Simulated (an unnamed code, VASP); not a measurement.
# GaN in two plane-wave programs

Wanted: the spread between two codes on one cell, functional and k mesh. The cell is taken from a series of runs on this material, whose earlier steps may have relaxed, scaled, displaced or heated it; both programs get it as it stands.

Program: the unnamed code. Level of theory: plane waves, with VASP 6.6.1 beside it; PBE. Results are calculated unless marked as measured.

### Step 1. The starting structure

It takes space group I-4m2 (No. 119, tetragonal). Conventional cell: a = 3.088 Å, b = 3.088 Å, c = 4.728 Å, α = 90.00°, β = 90.00°, γ = 90.00°. Nearest to N lie 4 Ga at 1.94 Å. Nearest to Ga lie 4 N at 1.94 Å. Farther neighbours and most contacts between anions are not listed.

As a file:

```
N Ga
1.0
     0.00000    2.18344    2.36423
     2.18344    0.00000    2.36423
     2.18344    2.18344    0.00000
N Ga
1 1
Direct
  0.25000 0.25000 0.25000
  0.00000 0.00000 0.00000
```

### Step 2. The unnamed code: zone-centre phonons, PBE

The unnamed code runs on its PAW soft_1 files.

Second derivatives magnify differences that forces hide, and they need a tight electronic threshold.

The input, input.yaml:

```yaml
crystal:
  lattice:
    - [0.0, 2.1834375456, 2.3642332045]
    - [2.1834375456, 0.0, 2.3642332045]
    - [2.1834375456, 2.1834375456, 0.0]
  atoms:
    - { symbol: "N", position: [0.25, 0.25, 0.25] }
    - { symbol: Ga, position: [0.0, 0.0, 0.0] }
kpoints:
  mp_grid: { grid: [16, 16, 16] }
hamiltonian:
  xc: pbe
  pseudopotentials: { kind: paw, paw: { folder: soft_1 } }
scf:
  occupations: { method: fixed }
output:
  eigenvalues: true
phonons:
  method: dfpt
  dielectric: true
  rigid_motions: translations
```

The run is started by

```bash
$ dft run input.yaml --threads 4 --pin off --max-ram 10240MiB --backend cpu --events-out ev --progress --plain --runs-dir out
```

Numbers of over 12 decimals in the logs are rounded to 6 here.

The log of the run:

```text
Engine: dft, aarch64-unknown-linux-gnu
Pseudopotentials: kind: paw
Pseudopotential: N, paw, valence charge 5, recommended cutoff 420 eV (normal), soft_1/N.paw
Pseudopotential: Ga, paw, valence charge 13, recommended cutoff 420 eV (normal), soft_1/Ga.paw
Functional definition: PBE
  parameter kappa = 0.804
  parameter beta = 0.066725
  exchange = pbe_x(kappa = kappa, mu = beta*pi^2/3)
  correlation = pbe_c(beta = beta)
Crystal: 2 atoms, lattice volume = 22.542 Å³
Basis set: ecut = 420 eV, 443 PW (Γ), exchange–correlation on 48×48×48 points (8 copies of the dense FFT grid, shifted against one another)
Bands: 13, of which v1, the nominal top of the filled ones, is band 9 counted from 1 (8 counted from 0)
Symmetry: 8 space group operations
k-points: 2052 of 4096 (irreducible under 1 space group operation, time reversal used)
Non-local potential: N, projectors of the file, l = 0: 2, l = 1: 2, l = 2: 1
Non-local potential: Ga, projectors of the file, l = 0: 2, l = 1: 2, l = 2: 3, l = 3: 1
PAW form: soft (Blöchl's): semilocal exchange-correlation on the pseudo side does not see the compensation charge
PAW one-centre angular grid: N, 110 points (default); XC on 64 Gauss nodes
PAW one-centre angular grid: Ga, 590 points (default); XC on 64 Gauss nodes
Initial density: superposition of atomic densities (chi_scale 0.1, normalization cell, long waves kept (reshape's long-wave potential 0.00 eV rms))
Initial wavefunctions: pseudopotential atomic-orbital guess
Functional: x = pbe(κ = 0.804, μ = 0.219515), c = pbe(β = 0.066725)
SCF iter   1: F=—  HF=-4168.545169 eV  |F-HF|=—  |Δ(HF+E_count)|=         —  Δρ=1.14e-1  dr2=2.57e0  ethr=3.10e-3  ⟨swp⟩=4.0  Hψ=118920  notcnv=0  defer=2756
preconditioner: auto → none  [insulator: Δε(μ)=2.516 eV  Ē_g=19.204 eV  n_scr=8 (ndim 8)  ℏωp=33.2 eV  f_vac=0.000  ε∞_Penn≈4.0]
SCF iter   2: F=—  HF=-4167.976096 eV  |F-HF|=—  |Δ(HF+E_count)|=   5.69e-1  Δρ=6.19e-2  dr2=5.29e-1  ethr=3.10e-3  ⟨swp⟩=2.2  Hψ=68838  notcnv=0  defer=917
SCF iter   3: F=—  HF=-4167.853422 eV  |F-HF|=—  |Δ(HF+E_count)|=   1.23e-1  Δρ=2.04e-2  dr2=4.55e-2  ethr=2.94e-3  ⟨swp⟩=2.0  Hψ=37640  notcnv=0  defer=4092
SCF iter   4: F=—  HF=-4167.851738 eV  |F-HF|=—  |Δ(HF+E_count)|=   1.68e-3  Δρ=8.14e-3  dr2=6.66e-3  ethr=2.53e-4  ⟨swp⟩=2.0  Hψ=53204  notcnv=0  defer=4103
SCF iter   5: F=—  HF=-4167.848728 eV  |F-HF|=—  |Δ(HF+E_count)|=   3.01e-3  Δρ=8.12e-4  dr2=6.37e-5  ethr=3.70e-5  ⟨swp⟩=2.0  Hψ=48541  notcnv=0  defer=4103
SCF iter   6: F=—  HF=-4167.848759 eV  |F-HF|=—  |Δ(HF+E_count)|=   3.06e-5  Δρ=2.22e-4  dr2=5.73e-6  ethr=3.54e-7  ⟨swp⟩=2.0  Hψ=48725  notcnv=0  defer=4101
SCF iter   7: F=—  HF=-4167.848759 eV  |F-HF|=—  |Δ(HF+E_count)|=   4.91e-8  Δρ=2.24e-5  dr2=5.16e-8  ethr=3.18e-8  ⟨swp⟩=3.0  Hψ=45291  notcnv=0  defer=4
SCF iter   8: F=—  HF=-4167.848759 eV  |F-HF|=—  |Δ(HF+E_count)|=   1.30e-7  Δρ=8.09e-7  dr2=1.38e-10  ethr=2.87e-10  ⟨swp⟩=2.6  Hψ=45144  notcnv=0  defer=4
SCF iter   9: F=-4167.848759 eV  HF=-4167.848759 eV  |F-HF|=9.09e-13  |Δ(HF+E_count)|=  4.55e-12  Δρ=4.20e-8  dr2=3.71e-13  ethr=1.00e-12  ⟨swp⟩=5.6  Hψ=124253  notcnv=0
SCF 1 converged in 9 iterations: F = -4167.848759 eV  dr2 = 3.71e-13
  greatest PAW one-centre occupation: 0.995 electrons in one spin orbital (limit 2), on the Ga atom at site 1 (counted from 0), in its partial waves of l = 2
NSCF: frozen V_eff on 3 k-points
DFPT response loops at Γ: preconditioner auto → none (the input reference at scf.mixing.eps_inf says where Resta's filter doesn't serve); β = 0.50; Broyden in place of MSR1
── the response to a field inside a basis, on 16×16×16 k-points: an SCF that follows is theirs, and a resumed run solves both again ──
Bands: 10, of which v1, the nominal top of the filled ones, is band 9 counted from 1 (8 counted from 0)
k-points: 1088 of 4096 (irreducible under 2 space group operations, time reversal used)
Initial density: handed on by an earlier stage of this run
Initial wavefunctions: pseudopotential atomic-orbital guess (no wavefunctions were taken with the density)
Eigensolver: Dense (1088 Hₖ)
SCF iter   1: F=—  HF=-4167.850227 eV  |F-HF|=—  |Δ(HF+E_count)|=         —  Δρ=4.37e-4  dr2=1.17e-5  ethr=1.00e-1
preconditioner: auto → none  [insulator: Δε(μ)=1.786 eV  Ē_g=15.306 eV  n_scr=8 (ndim 8)  ℏωp=33.2 eV  f_vac=0.001  ε∞_Penn≈5.7]
SCF iter   2: F=—  HF=-4167.850229 eV  |F-HF|=—  |Δ(HF+E_count)|=   2.43e-6  Δρ=2.91e-4  dr2=6.89e-6  ethr=6.50e-8
SCF iter   3: F=—  HF=-4167.850232 eV  |F-HF|=—  |Δ(HF+E_count)|=   3.33e-6  Δρ=9.70e-5  dr2=2.08e-6  ethr=3.83e-8
SCF iter   4: F=-4167.850231 eV  HF=-4167.850231 eV  |F-HF|=3.20e-8  |Δ(HF+E_count)|=   1.38e-6  Δρ=1.91e-5  dr2=5.70e-8  ethr=1.15e-8
SCF 1 converged in 4 iterations: F = -4167.850231 eV  dr2 = 5.70e-8
DFPT response loops at Γ: mixed as the last ones told, above
SCF converged after 9 iterations
Free energy (F): -4167.848759 eV
Harris-Foulkes:  -4167.848759 eV  (|F-HF|=9.09e-13)
Internal energy: -4167.848759 eV  (E = F + TS)
E sigma→0 (E₀):  -4167.848759 eV
Fermi energy:    10.014184 eV
--- Per-component energies (eV) ---
  E_band       = -2.127253
  E_kinetic    = 241.369359
  E_local      = -1400.268654  (includes V_loc(G=0)·N_el)
  E_nonlocal   = -54.697868
  E_hartree    = 889.333802
  E_xc         = -122.532770
  E_vxc        = -131.225067  (∫ρ·V_xc dr)
  E_paw        = -2124.544655  (= ΣΔE_a)
  E_vpaw       = -435.973248  (= ΣTr[D̂ρ^β])
  E_aug_tail   = 0.000624  (compensation charges beyond the density's cutoff)
  E_ewald      = -1596.508596
  E_smearing   = -0.000000  (= −TS)
  E_closure    = 0.000000  (closes the sum)
  Σ components = -4167.848759   (vs F -4167.848759, Δ=0.00e0)
--- Band table (eV; the first three rows and the last of 2052) ---
  k-point 0: bands = [... 5 lower, -3.3114, 9.5832, 10.0142, 10.0142, 11.6628, 20.2586, 20.2586, 20.4615]
  k-point 1: bands = [... 5 lower, -3.3129, 9.2733, 9.7530, 9.9780, 12.0892, 19.9964, 20.3442, 20.5350]
  k-point 2: bands = [... 5 lower, -3.3118, 8.3246, 9.5510, 9.8784, 12.8152, 19.4394, 20.5706, 20.6645]
  k-point 2051: bands = [... 5 lower, -2.0427, 2.7616, 8.5714, 9.2108, 14.4355, 18.6844, 19.9710, 20.9478]
--- Phonons (Γ-DFPT): 4 representative perturbations + reference, on 2052 of 4096 k-points (Σ response iterations 12) ---
  k mesh reduced under 1 symmetry operation, with k and −k counted as one. Each operation leaves every solved perturbation unchanged. A smaller set is not considered because the run solves the response to a homogeneous field
  ASR residual: 2.168e-5 → 0.000e0 eV/Å²; symmetrization residual: 1.541e-6 eV/Å²
  ASR residual per site (eV/Å²): 8.66e-6 2.17e-5
  Γ frequencies (cm⁻¹): 0.00 0.00 0.00 535.77 535.77 562.72
  ε∞ (high-frequency dielectric tensor):
        5.891337    -0.000000    -0.000000
       -0.000000     5.891337    -0.000000
       -0.000000    -0.000000     6.062291
  ε⁰ (static dielectric tensor: ions relaxed, cell fixed):
       10.385041    -0.000000    -0.000000
       -0.000000    10.385041    -0.000000
       -0.000000    -0.000000    10.631142
  ε⁰ − ε∞ (ionic part):
        4.493704    -0.000000    -0.000000
       -0.000000     4.493704    -0.000000
       -0.000000    -0.000000     4.568851
  softest optical mode at Γ: 535.77 cm⁻¹; the repairs (sum rule, projections) moved no ω² at Γ by more than (0.59 cm⁻¹)²
  Born effective charges Z* (e; rows j = field, columns β = displacement):
    site 0:
        -2.62538    0.00000    0.00000
         0.00000   -2.62538    0.00000
        -0.00000    0.00000   -2.78040
    site 1:
         2.62538   -0.00000   -0.00000
        -0.00000    2.62538   -0.00000
         0.00000   -0.00000    2.78040
  Z* charge neutrality: 7.627e-4 e pre-enforcement
  solved inside a basis spanned on kpoints, on 16×16×16 k-points, its susceptibility summed on 20×20×20: ε∞ is read to err by 1.6e-2, Z* by 1.4e-2 e (field_mesh: kpoints solves on kpoints); Z* is corrected for what the basis lacks
  optical modes at Γ without the LO–TO term, one row a degenerate level:
      ω (cm⁻¹)  modes    IR ((D/Å)²/amu)
        535.77      2            27.2670
        562.72      1            15.2910
  optical modes at Γ + LO–TO along q̂ = [1.0000, 0.0000, 0.0000]:
      ω (cm⁻¹)  modes    IR ((D/Å)²/amu)
        535.77      1            13.6335
        562.72      1            15.2910
        711.34      1            13.6335
  optical modes at Γ + LO–TO along q̂ = [0.0000, 1.0000, 0.0000]:
      ω (cm⁻¹)  modes    IR ((D/Å)²/amu)
        535.77      1            13.6335
        562.72      1            15.2910
        711.34      1            13.6335
  optical modes at Γ + LO–TO along q̂ = [0.0000, 0.0000, 1.0000]:
      ω (cm⁻¹)  modes    IR ((D/Å)²/amu)
        535.77      2            27.2670
        745.19      1            15.2910
```

Run time: 2.2 min. Hardware: 4 threads of Arm Neoverse V2, shared host; peak memory 2.7 GiB.

(Part 1 of 2 ends here.)

[Lines on the potential files, build, host, timing and source positions are cut from VASP's logs without a mark.]

[Logs are printed without paths, hosts, clocks, repeated set-up lines and the standing remarks that a program may print on its own settings, such as how far it seeks lower states.]

[Hosts, paths, dates, database ids (printed as entryN), source tags and the programs' standing remarks are cut or masked in the printed files.]

[VASP runs that did not converge can be left out without a line of their own.]
